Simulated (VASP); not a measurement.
# ZrO2: structure and properties in VASP

Aim: relax ZrO2, then compute properties on the relaxed cell. The steps: relaxing cell and atoms (rev-vdW-DF2), single point with fields (rev-vdW-DF2), bands along the symmetry lines (rev-vdW-DF2), total and projected DOS (rev-vdW-DF2), zone-centre phonons (rev-vdW-DF2), optical spectrum (rev-vdW-DF2), core-level energies (rev-vdW-DF2), bands along the symmetry lines (rev-vdW-DF2 + SOC) and band structure (TB-mBJ). The start is a cell from a database of measured crystal structures.

Main program and level: VASP 6.6.1; rev-vdW-DF2; plane waves and PAW (Zr_sv, O), in the first sound run; inputs show where later runs differ.

## (1) Set-up

Before any relaxation, the start is as follows. It takes space group P2_1/c (No. 14, monoclinic). Conventional cell: a = 5.146 Å, b = 5.208 Å, c = 5.315 Å, α = 90.00°, β = 99.25°, γ = 90.00°. Zr has 7 O at 2.05 to 2.27 Å nearest. Nearest to O lie 3 Zr at 2.05 to 2.16 Å. Nearest to O lie 4 Zr at 2.15 to 2.27 Å. Farther neighbours and most contacts between anions are not listed.

Structure file:

```cif
data_structure
_symmetry_space_group_name_H-M 'P 1'
_symmetry_Int_Tables_number 1
_cell_length_a 5.1462
_cell_length_b 5.2082
_cell_length_c 5.3155
_cell_angle_alpha 90.000
_cell_angle_beta 99.249
_cell_angle_gamma 90.000
_cell_volume 140.62
loop_
_atom_site_label
_atom_site_type_symbol
_atom_site_fract_x
_atom_site_fract_y
_atom_site_fract_z
_atom_site_occupancy
Zr1 Zr 0.27540 0.03950 0.20830 1
Zr2 Zr 0.72460 0.53950 0.29170 1
Zr3 Zr 0.72460 0.96050 0.79170 1
Zr4 Zr 0.27540 0.46050 0.70830 1
O5 O 0.07000 0.33170 0.34470 1
O6 O 0.93000 0.83170 0.15530 1
O7 O 0.93000 0.66830 0.65530 1
O8 O 0.07000 0.16830 0.84470 1
O9 O 0.44960 0.75690 0.47920 1
O10 O 0.55040 0.25690 0.02080 1
O11 O 0.55040 0.24310 0.52080 1
O12 O 0.44960 0.74310 0.97920 1
```

## (2) Relaxing cell and atoms (rev-vdW-DF2)

Properties are meant for the cell that this level of theory prefers, so cell and atoms are relaxed first (ISIF = 3) until forces and stress are small; EDIFFG sets the threshold. rev-vdW-DF2 revises the exchange of vdW-DF2 for solids. LUSE_VDW switches on a nonlocal correlation term for dispersion.

The input, INCAR:

```
SYSTEM = ZrO2
PREC = Accurate
ENCUT = 520
EDIFF = 1E-06
NELM = 100
ISMEAR = 0
SIGMA = 0.05
LREAL = .FALSE.
ALGO = Normal
GGA = MK
AGGAC = 0
LUSE_VDW = .TRUE.
PARAM1 = 0.1234
PARAM2 = 0.711357
ZAB_VDW = -1.8867
LASPH = .TRUE.
NBANDS = 60
LORBIT = 11
LWAVE = .FALSE.
LCHARG = .FALSE.
KPAR = 8
IBRION = 2
NSW = 60
ISIF = 3
EDIFFG = -0.01
```

The input, POSCAR:

```
ZrO2
1.0
    5.1462000000      0.0000000000      0.0000000000
    0.0000000000      5.2082000000      0.0000000000
   -0.8543355407      0.0000000000      5.2463940982
Zr O
4 8
Direct
    0.2754000000      0.0395000000      0.2083000000
    0.7246000000      0.5395000000      0.2917000000
    0.7246000000      0.9605000000      0.7917000000
    0.2754000000      0.4605000000      0.7083000000
    0.0700000000      0.3317000000      0.3447000000
    0.9300000000      0.8317000000      0.1553000000
    0.9300000000      0.6683000000      0.6553000000
    0.0700000000      0.1683000000      0.8447000000
    0.4496000000      0.7569000000      0.4792000000
    0.5504000000      0.2569000000      0.0208000000
    0.5504000000      0.2431000000      0.5208000000
    0.4496000000      0.7431000000      0.9792000000
```

The input, KPOINTS:

```
Automatic mesh
0
Gamma
5 5 5
0 0 0
```

The projector-augmented-wave data sets are Zr_sv and O (PBE family, release 64).

The run is started by

```console
mpirun -np 8 vasp_std
```

The program printed:

```text
[banner, memory and clock lines left out]
running    8 mpi-ranks, on    1 nodes
 distrk:  each k-point on    1 cores,    8 groups
 distr:  one band on    1 cores,    1 groups

 POSCAR found type information on POSCAR ZrO
 POSCAR found :  2 types and      12 ions
|                                                                             |
|           W    W    AA    RRRRR   N    N  II  N    N   GGGG   !!!           |
|           W    W   A  A   R    R  NN   N  II  NN   N  G    G  !!!           |
|           W    W  A    A  R    R  N N  N  II  N N  N  G       !!!           |
|           W WW W  AAAAAA  RRRRR   N  N N  II  N  N N  G  GGG   !            |
|           WW  WW  A    A  R   R   N   NN  II  N   NN  G    G                |
|           W    W  A    A  R    R  N    N  II  N    N   GGGG   !!!           |
|                                                                             |
|     For optimal performance we recommend to set                             |
|       NCORE = 2 up to number-of-cores-per-socket                            |
|     NCORE specifies how many cores store one orbital (NPAR=cpu/NCORE).      |
|     This setting can greatly improve the performance of VASP for DFT.       |
|     The default, NCORE=1 might be grossly inefficient on modern             |
|     multi-core architectures or massively parallel machines. Do your        |
|     Unfortunately you need to use the default for GW and RPA                |
|     calculations (for HF NCORE is supported but not extensively tested      |
|     yet).                                                                   |
|                                                                             |

|                                                                             |
|               ----> ADVICE to this user running VASP <----                  |
|                                                                             |
|     You have switched on vdW-DFT.                                           |
|     This routine was written and supplied by Jiri Klimes. We recommend      |
|     that you carefully read and cite the following publications:            |
|       J. Klimes, D.R. Bowler, A. Michelides                                 |
|          J. Phys.: Cond Matt. 22 022201 (2010)                              |
|       J. Klimes, D.R. Bowler, A. Michelides                                 |
|          Phys. Rev. B. 83, 195131 (2011)                                    |
|     and references therein.                                                 |
|                                                                             |

|                                                                             |
|               ----> ADVICE to this user running VASP <----                  |
|                                                                             |
|     You enforced a specific xc type in the INCAR file but a different       |
|     [... a line on the potential file left out ...]
|     I HOPE YOU KNOW WHAT YOU ARE DOING!                                     |
|                                                                             |

 LDA part: xc-table for (Slater+PW92), standard interpolation
 POSCAR, INCAR and KPOINTS ok, starting setup
 FFT: planning ... GRIDC
 FFT: planning ... GRID_SOFT
 FFT: planning ... GRID
 WAVECAR not read
 entering main loop
       N       E                     dE             d eps       ncg     rms          rms(c)
DAV:   1     0.967844674101E+03    0.96784E+03   -0.53928E+04  4680   0.163E+03
DAV:   2    -0.380426125498E+02   -0.10059E+04   -0.96731E+03  5712   0.461E+02
DAV:   3    -0.114674266071E+03   -0.76632E+02   -0.76201E+02  6196   0.121E+02
DAV:   4    -0.120268144805E+03   -0.55939E+01   -0.55887E+01  7536   0.259E+01
DAV:   5    -0.120539967144E+03   -0.27182E+00   -0.27180E+00  6060   0.421E+00    0.528E+01
DAV:   6    -0.963196342188E+02    0.24220E+02   -0.12659E+02  5972   0.504E+01    0.221E+01
DAV:   7    -0.964004392746E+02   -0.80805E-01   -0.89241E+00  6472   0.121E+01    0.132E+01
DAV:   8    -0.963378510806E+02    0.62588E-01   -0.93717E-01  5624   0.483E+00    0.128E+00
DAV:   9    -0.963275512539E+02    0.10300E-01   -0.18912E-01  5848   0.167E+00    0.826E-01
DAV:  10    -0.963283255895E+02   -0.77434E-03   -0.29420E-02  5720   0.944E-01    0.420E-01
DAV:  11    -0.963287229203E+02   -0.39733E-03   -0.27868E-03  5752   0.271E-01    0.609E-02
DAV:  12    -0.963287276787E+02   -0.47584E-05   -0.51905E-04  5472   0.107E-01    0.702E-02
DAV:  13    -0.963287127365E+02    0.14942E-04   -0.20946E-04  5400   0.719E-02    0.295E-02
DAV:  14    -0.963287091516E+02    0.35849E-05   -0.27945E-05  5616   0.267E-02    0.648E-03
DAV:  15    -0.963287096437E+02   -0.49203E-06   -0.18617E-06  3680   0.718E-03
   1 F= -.96328710E+02 E0= -.96328710E+02  d E =-.963287E+02
 curvature:   0.00 expect dE= 0.000E+00 dE for cont linesearch  0.000E+00
 trial: gam= 0.00000 g(F)=  0.220E-01 g(S)=  0.767E-01 ort = 0.000E+00 (trialstep = 0.100E+01)
 search vector abs. value=  0.988E-01
 bond charge predicted
       N       E                     dE             d eps       ncg     rms          rms(c)
DAV:   1    -0.967613736040E+02   -0.43266E+00   -0.21327E+01  4708   0.267E+01    0.834E+00
DAV:   2    -0.964060216172E+02    0.35535E+00   -0.18983E+00  5592   0.617E+00    0.347E+00
DAV:   3    -0.962981612199E+02    0.10786E+00   -0.29374E-01  5912   0.299E+00    0.778E-01
DAV:   4    -0.962958292457E+02    0.23320E-02   -0.10315E-01  6944   0.107E+00    0.573E-01
DAV:   5    -0.962993003457E+02   -0.34711E-02   -0.62111E-03  6748   0.261E-01    0.374E-01
DAV:   6    -0.963020737493E+02   -0.27734E-02   -0.53508E-03  6752   0.251E-01    0.816E-02
DAV:   7    -0.963023530300E+02   -0.27928E-03   -0.14387E-03  7412   0.120E-01    0.354E-02
DAV:   8    -0.963023505789E+02    0.24511E-05   -0.94919E-05  6088   0.415E-02    0.218E-02
DAV:   9    -0.963023538468E+02   -0.32679E-05   -0.20092E-05  5808   0.183E-02    0.843E-03
DAV:  10    -0.963023531467E+02    0.70014E-06   -0.46249E-06  4168   0.903E-03
   2 F= -.96302353E+02 E0= -.96302353E+02  d E =0.263565E-01
[... from here on, the cycles between the ionic steps are left out ...]
   3 F= -.96347816E+02 E0= -.96347816E+02  d E =-.191066E-01
   4 F= -.96350824E+02 E0= -.96350824E+02  d E =-.300780E-02
   5 F= -.96352183E+02 E0= -.96352183E+02  d E =-.436674E-02
   6 F= -.96352663E+02 E0= -.96352663E+02  d E =-.479776E-03
   7 F= -.96352748E+02 E0= -.96352748E+02  d E =-.565058E-03
   8 F= -.96352928E+02 E0= -.96352928E+02  d E =-.179792E-03
   9 F= -.96352927E+02 E0= -.96352927E+02  d E =-.178991E-03
  10 F= -.96353028E+02 E0= -.96353028E+02  d E =-.101245E-03
  11 F= -.96353033E+02 E0= -.96353033E+02  d E =-.106075E-03
  12 F= -.96353119E+02 E0= -.96353119E+02  d E =-.855126E-04
  13 F= -.96353271E+02 E0= -.96353271E+02  d E =-.237902E-03
  14 F= -.96353115E+02 E0= -.96353115E+02  d E =-.822569E-04
  15 F= -.96353289E+02 E0= -.96353289E+02  d E =-.256269E-03
  16 F= -.96353386E+02 E0= -.96353386E+02  d E =-.964991E-04
  17 F= -.96353629E+02 E0= -.96353629E+02  d E =-.339411E-03
  18 F= -.96353903E+02 E0= -.96353903E+02  d E =-.613169E-03
  19 F= -.96353578E+02 E0= -.96353578E+02  d E =-.288312E-03
  20 F= -.96353930E+02 E0= -.96353930E+02  d E =-.641005E-03
  21 F= -.96354036E+02 E0= -.96354036E+02  d E =-.105334E-03
  22 F= -.96354305E+02 E0= -.96354305E+02  d E =-.374814E-03
  23 F= -.96354609E+02 E0= -.96354609E+02  d E =-.678481E-03
  24 F= -.96354330E+02 E0= -.96354330E+02  d E =-.399543E-03
  25 F= -.96354658E+02 E0= -.96354658E+02  d E =-.727152E-03
  26 F= -.96354913E+02 E0= -.96354913E+02  d E =-.255970E-03
  27 F= -.96355017E+02 E0= -.96355017E+02  d E =-.359716E-03
  28 F= -.96355126E+02 E0= -.96355126E+02  d E =-.109092E-03
  29 F= -.96355158E+02 E0= -.96355158E+02  d E =-.141108E-03
  30 F= -.96355134E+02 E0= -.96355134E+02  d E =-.116914E-03
 curvature:  -2.17 expect dE=-0.277E-03 dE for cont linesearch -0.241E-07
 trial: gam= 0.31729 g(F)=  0.940E-04 g(S)=  0.339E-04 ort = 0.478E-05 (trialstep = 0.576E+00)
 search vector abs. value=  0.338E-03
 bond charge predicted
       N       E                     dE             d eps       ncg     rms          rms(c)
DAV:   1    -0.963551488471E+02   -0.13851E-04   -0.29602E-02  4688   0.796E-01    0.235E-02
DAV:   2    -0.963551898522E+02   -0.41005E-04   -0.48197E-04  5568   0.977E-02    0.155E-02
DAV:   3    -0.963551875287E+02    0.23235E-05   -0.24294E-05  6160   0.180E-02    0.843E-03
DAV:   4    -0.963551857108E+02    0.18179E-05   -0.42231E-06  4472   0.117E-02    0.227E-03
DAV:   5    -0.963551858127E+02   -0.10191E-06   -0.78411E-07  2808   0.423E-03
  31 F= -.96355186E+02 E0= -.96355186E+02  d E =-.516726E-04
 trial-energy change:   -0.000052  1 .order   -0.000054   -0.000075   -0.000033
 step:   1.0249(harm=  1.0249)  dis= 0.00101  next Energy=   -96.355200 (dE=-0.663E-04)
 reached required accuracy - stopping structural energy minimisation
```

Run time: 17 min. Hardware: 8 MPI ranks of AMD EPYC 9R45, shared host; peak memory 6 GiB.

Lines that name or quote the potential files are left out of all logs, and their timing lines are given in words.

OUTCAR, selected parts (step 2):

```text
ion  position               nearest neighbor table
   1  0.275  0.039  0.208-   5 2.05   6 2.06   9 2.15   8 2.16  10 2.18  12 2.24  11 2.27   3 3.33
                             4 3.45   4 3.45   2 3.46   2 3.46   3 3.47   3 3.58
   2  0.725  0.539  0.292-   6 2.05   5 2.06  10 2.15   7 2.16   9 2.18  11 2.24  12 2.27   4 3.33
                             3 3.45   3 3.45   1 3.46   1 3.46   4 3.47   4 3.58
   3  0.725  0.961  0.792-   7 2.05   8 2.06  11 2.15   6 2.16  12 2.18  10 2.24   9 2.27   1 3.33
                             2 3.45   2 3.45   4 3.46   4 3.46   1 3.47   1 3.58
   4  0.275  0.461  0.708-   8 2.05   7 2.06  12 2.15   5 2.16  11 2.18   9 2.24  10 2.27   2 3.33
                             1 3.45   1 3.45   3 3.46   3 3.46   2 3.47   2 3.58
   5  0.070  0.332  0.345-   1 2.05   2 2.06   4 2.16
   6  0.930  0.832  0.155-   2 2.05   1 2.06   3 2.16
   7  0.930  0.668  0.655-   3 2.05   4 2.06   2 2.16
   8  0.070  0.168  0.845-   4 2.05   3 2.06   1 2.16
   9  0.450  0.757  0.479-   1 2.15   2 2.18   4 2.24   3 2.27
  10  0.550  0.257  0.021-   2 2.15   1 2.18   3 2.24   4 2.27
  11  0.550  0.243  0.521-   3 2.15   4 2.18   2 2.24   1 2.27
  12  0.450  0.743  0.979-   4 2.15   3 2.18   1 2.24   2 2.27

  LATTYP: Found a simple monoclinic cell.
 ALAT       =     5.1462000000
 B/A-ratio  =     1.0120477245
 C/A-ratio  =     1.0328980607
 COS(beta)  =    -0.1607253392

 Subroutine GETGRP returns: Found  4 space group operations
 (whereof  2 operations were pure point group operations)

The static configuration has the point symmetry S_2 .
 The point group associated with its full space group is C_2h.

 Found     39 irreducible k-points:

   k-points           NKPTS =     39   k-points in BZ     NKDIM =     39   number of bands    NBANDS=     60

   dimension x,y,z NGX =    40 NGY =   40 NGZ =   40
   dimension x,y,z NGXF=    80 NGYF=   80 NGZF=   80

   ENCUT  =  520.0 eV  38.22 Ry    6.18 a.u.   9.57  9.68  9.88*2*pi/ulx,y,z

   NELECT =      96.0000    total number of electrons

 k-points in reciprocal lattice and weights: Automatic mesh
   0.00000000  0.00000000  0.00000000       0.008
   0.20000000  0.00000000  0.00000000       0.016
   0.40000000  0.00000000 -0.00000000       0.016
   0.00000000  0.20000000  0.00000000       0.016
   0.20000000  0.20000000  0.00000000       0.032
   0.40000000  0.20000000 -0.00000000       0.032
   0.00000000  0.40000000  0.00000000       0.016
   0.20000000  0.40000000  0.00000000       0.032
   0.40000000  0.40000000 -0.00000000       0.032
[...]
-0.40000000  0.40000000  0.40000000       0.032
  -0.20000000  0.40000000  0.40000000       0.032

 average (electrostatic) potential at core
       1 -76.7335       2 -76.7335       3 -76.7335       4 -76.7335       5 -67.6451
       6 -67.6451       7 -67.6451       8 -67.6451       9 -68.0144      10 -68.0144
      11 -68.0144      12 -68.0144

 E-fermi :   5.8997

 k-point     1 :       0.0000    0.0000    0.0000
  band No.  band energies     occupation
    ...
     44       4.8439      2.00000
     45       5.0089      2.00000
     46       5.2100      2.00000
     47       5.4798      2.00000
     48       5.6597      2.00000
     49       9.5753      0.00000
     50      10.0551      0.00000
     51      10.3069      0.00000
     52      10.5436      0.00000
     53      10.5918      0.00000
    ...

 k-point     2 :       0.2000    0.0000    0.0000
  band No.  band energies     occupation
    ...
     44       4.8667      2.00000
     45       4.9805      2.00000
     46       5.1604      2.00000
     47       5.1957      2.00000
     48       5.6336      2.00000
     49       9.7441      0.00000
     50       9.7630      0.00000
     51      10.1770      0.00000
     52      10.4663      0.00000
     53      10.8553      0.00000
    ...

 k-point     3 :       0.4000    0.0000   -0.0000
  band No.  band energies     occupation
    ...
     44       4.8162      2.00000
     45       5.0146      2.00000
     46       5.0571      2.00000
     47       5.2824      2.00000
     48       5.5864      2.00000
     49       9.3126      0.00000
     50      10.1812      0.00000
     51      10.2258      0.00000
     52      10.4163      0.00000
     53      10.8501      0.00000
    ...

Total vdW correction in eV:     14.8981678

  Total        0.0242264     -0.0131170      0.0361616      0.0000000      0.0000000     -0.0020984
  in kB        0.2738673     -0.1482806      0.4087880      0.0000000      0.0000000     -0.0237209
  external PRESSURE =       0.1781249 kB  Pullay stress =       0.0000000 kB

  energy-cutoff  :      520.00
  volume of cell :      141.73
      direct lattice vectors                 reciprocal lattice vectors
     5.147634070  0.000000000  0.000028846     0.194263826  0.000000000  0.031643108
     0.000000000  5.248154715  0.000000000     0.000000000  0.190543163  0.000000000
    -0.854539191  0.000000000  5.246199377    -0.000001068  0.000000000  0.190614007

 POSITION                                       TOTAL-FORCE (eV/Angst)
 -----------------------------------------------------------------------------------
      1.24639      0.22028      1.09997         0.003607      0.001107     -0.000558
      3.47397      2.84435      1.52316        -0.003607      0.001107      0.000558
      3.04670      5.02788      4.14626        -0.003607     -0.001107      0.000558
      0.81912      2.40380      3.72307         0.003607     -0.001107     -0.000558
      0.08892      1.79143      1.76920        -0.002645     -0.002655     -0.004223
      4.63144      4.41551      0.85392         0.002645     -0.002655      0.004223
      4.20417      3.45672      3.47702         0.002645      0.002655      0.004223
     -0.33835      0.83264      4.39230        -0.002645      0.002655     -0.004223
      1.89237      3.97946      2.51879         0.006350      0.001122      0.006368
      2.82800      1.35538      0.10434        -0.006350      0.001122     -0.006368
      2.40073      1.26869      2.72744        -0.006350     -0.001122     -0.006368
      1.46510      3.89277      5.14189         0.006350     -0.001122      0.006368
 -----------------------------------------------------------------------------------
    total drift:                                0.000000      0.000000     -0.000000

  FREE ENERGIE OF THE ION-ELECTRON SYSTEM (eV)
  ---------------------------------------------------
  free  energy   TOTEN  =       -96.3551858127 eV

  energy  without entropy=      -96.3551858127  energy(sigma->0) =      -96.35518581

Total vdW correction in eV:     14.8981702

 reached required accuracy - stopping structural energy minimisation

 total charge
# of ion       s       p       d       tot
------------------------------------------
    1        2.179   6.056   1.382   9.617
    2        2.179   6.056   1.382   9.617
    3        2.179   6.056   1.382   9.617
    4        2.179   6.056   1.382   9.617
    5        1.560   3.522   0.000   5.083
    6        1.560   3.522   0.000   5.083
    7        1.560   3.522   0.000   5.083
    8        1.560   3.522   0.000   5.083
    9        1.555   3.522   0.000   5.076
   10        1.555   3.522   0.000   5.076
   11        1.555   3.522   0.000   5.076
   12        1.555   3.522   0.000   5.076
--------------------------------------------------
tot         21.176  52.400   5.529  79.105

[... 3 further parts left out ...]
```

CONTCAR:

```
ZrO2
   1.00000000000000
     5.1476340697901080    0.0000000000000000    0.0000288460767882
     0.0000000000000000    5.2481547154271970    0.0000000000000000
    -0.8545391911189244    0.0000000000000000    5.2461993768138333
  Zr              O
     4     8
Direct
     0.2769356940025810    0.0419720662088712    0.2096683446275775
     0.7230643059974184    0.5419720662088707    0.2903316553724226
     0.7230643059974184    0.9580279337911293    0.7903316553724224
     0.2769356940025810    0.4580279337911287    0.7096683446275776
     0.0732571363173063    0.3413453751652419    0.3372350183949992
     0.9267428636826938    0.8413453751652418    0.1627649816050009
     0.9267428636826938    0.6586546248347582    0.6627649816050010
     0.0732571363173063    0.1586546248347579    0.8372350183949990
     0.4473210472472801    0.7582589404313274    0.4801142094323271
     0.5526789527527197    0.2582589404313272    0.0198857905676730
     0.5526789527527197    0.2417410595686728    0.5198857905676728
     0.4473210472472801    0.7417410595686726    0.9801142094323272
```

The gap is read on the k-mesh alone, so it is an upper bound where the band edges lie off the mesh. The PAW data sets were made with PBE, which is usual practice but a small mismatch for other functionals. The run keeps the 4 symmetry operations of its start, so it cannot find a distortion of lower symmetry.

(Part 1 of 7 ends here.)

[Lines on the potential files, build, host, timing and source positions are cut from VASP's logs without a mark.]

[Logs are printed without paths, hosts, clocks, repeated set-up lines and the standing remarks that a program may print on its own settings, such as how far it seeks lower states.]

[Hosts, paths, dates, database ids (printed as entryN), source tags and the programs' standing remarks are cut or masked in the printed files.]

[A measured line is paired with the nearest computed mode of its activity, which favours agreement.]

[In band tables of VASP the shares of atoms and orbitals are scaled to a sum of 1 inside the atoms' spheres.]
